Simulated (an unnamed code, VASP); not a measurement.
Two plane-wave programs on CuPd

```xyz
2
Lattice="2.9682 0.0000 0.0000 0.0000 2.9682 0.0000 0.0000 0.0000 2.9682" Properties=species:S:1:pos:R:3 pbc="T T T"
Cu    0.0000    0.0000    0.0000
Pd    1.4841    1.4841    1.4841
```

Alike in both runs: functional PBE; dispersion D3(BJ); k mesh 18 × 18 × 18; occupations gaussian, width 0.1 eV; no spin polarisation.

The unnamed code relaxed the structure, and its values are those at the end. VASP's run is a single point on that final structure, the one shown.

|  | VASP | unnamed code |
| --- | --- | --- |
| version | VASP 6.6.1 | unnamed code |
| potentials or method | VASP PAW PBE potentials, release 64 (Cu, Pd) | scalar-relativistic, plane waves, PAW |
| plane-wave cutoff (eV) | 520 | 420 |
| valence electrons in the cell | 21 | 37 |

```tsv
	VASP	unnamed code	unnamed code less VASP
gap on the k mesh at the Fermi level (eV)	none	none	-
pressure (GPa)	0.1	0.0	-0.09
```

A gap of «none» marks a metal or a gap that the smearing closes. The two sets of potentials don't hold the same shells in valence.

Caveats: pairwise dispersion overbinds metals, which lowers pressure and volume.

Run times:

|  | unnamed code | VASP |
| --- | --- | --- |
| wall time | 28 s | not given |
| run on | 1 thread | 1 core |
| processor | Arm Neoverse V1 | Intel Xeon 6975P-C (Granite Rapids) |
| launch command | `dft run input.yaml --threads 1 --pin off --max-ram 2048MiB --backend cpu --events-out ev --progress --plain --runs-dir out` | `mpirun -np 1 vasp_std > vasp.out` |

Each time is that of a single run on a shared host, so it is rough. The unnamed code's time covers its whole relaxation, of 4 steps. The unnamed code was a development build.
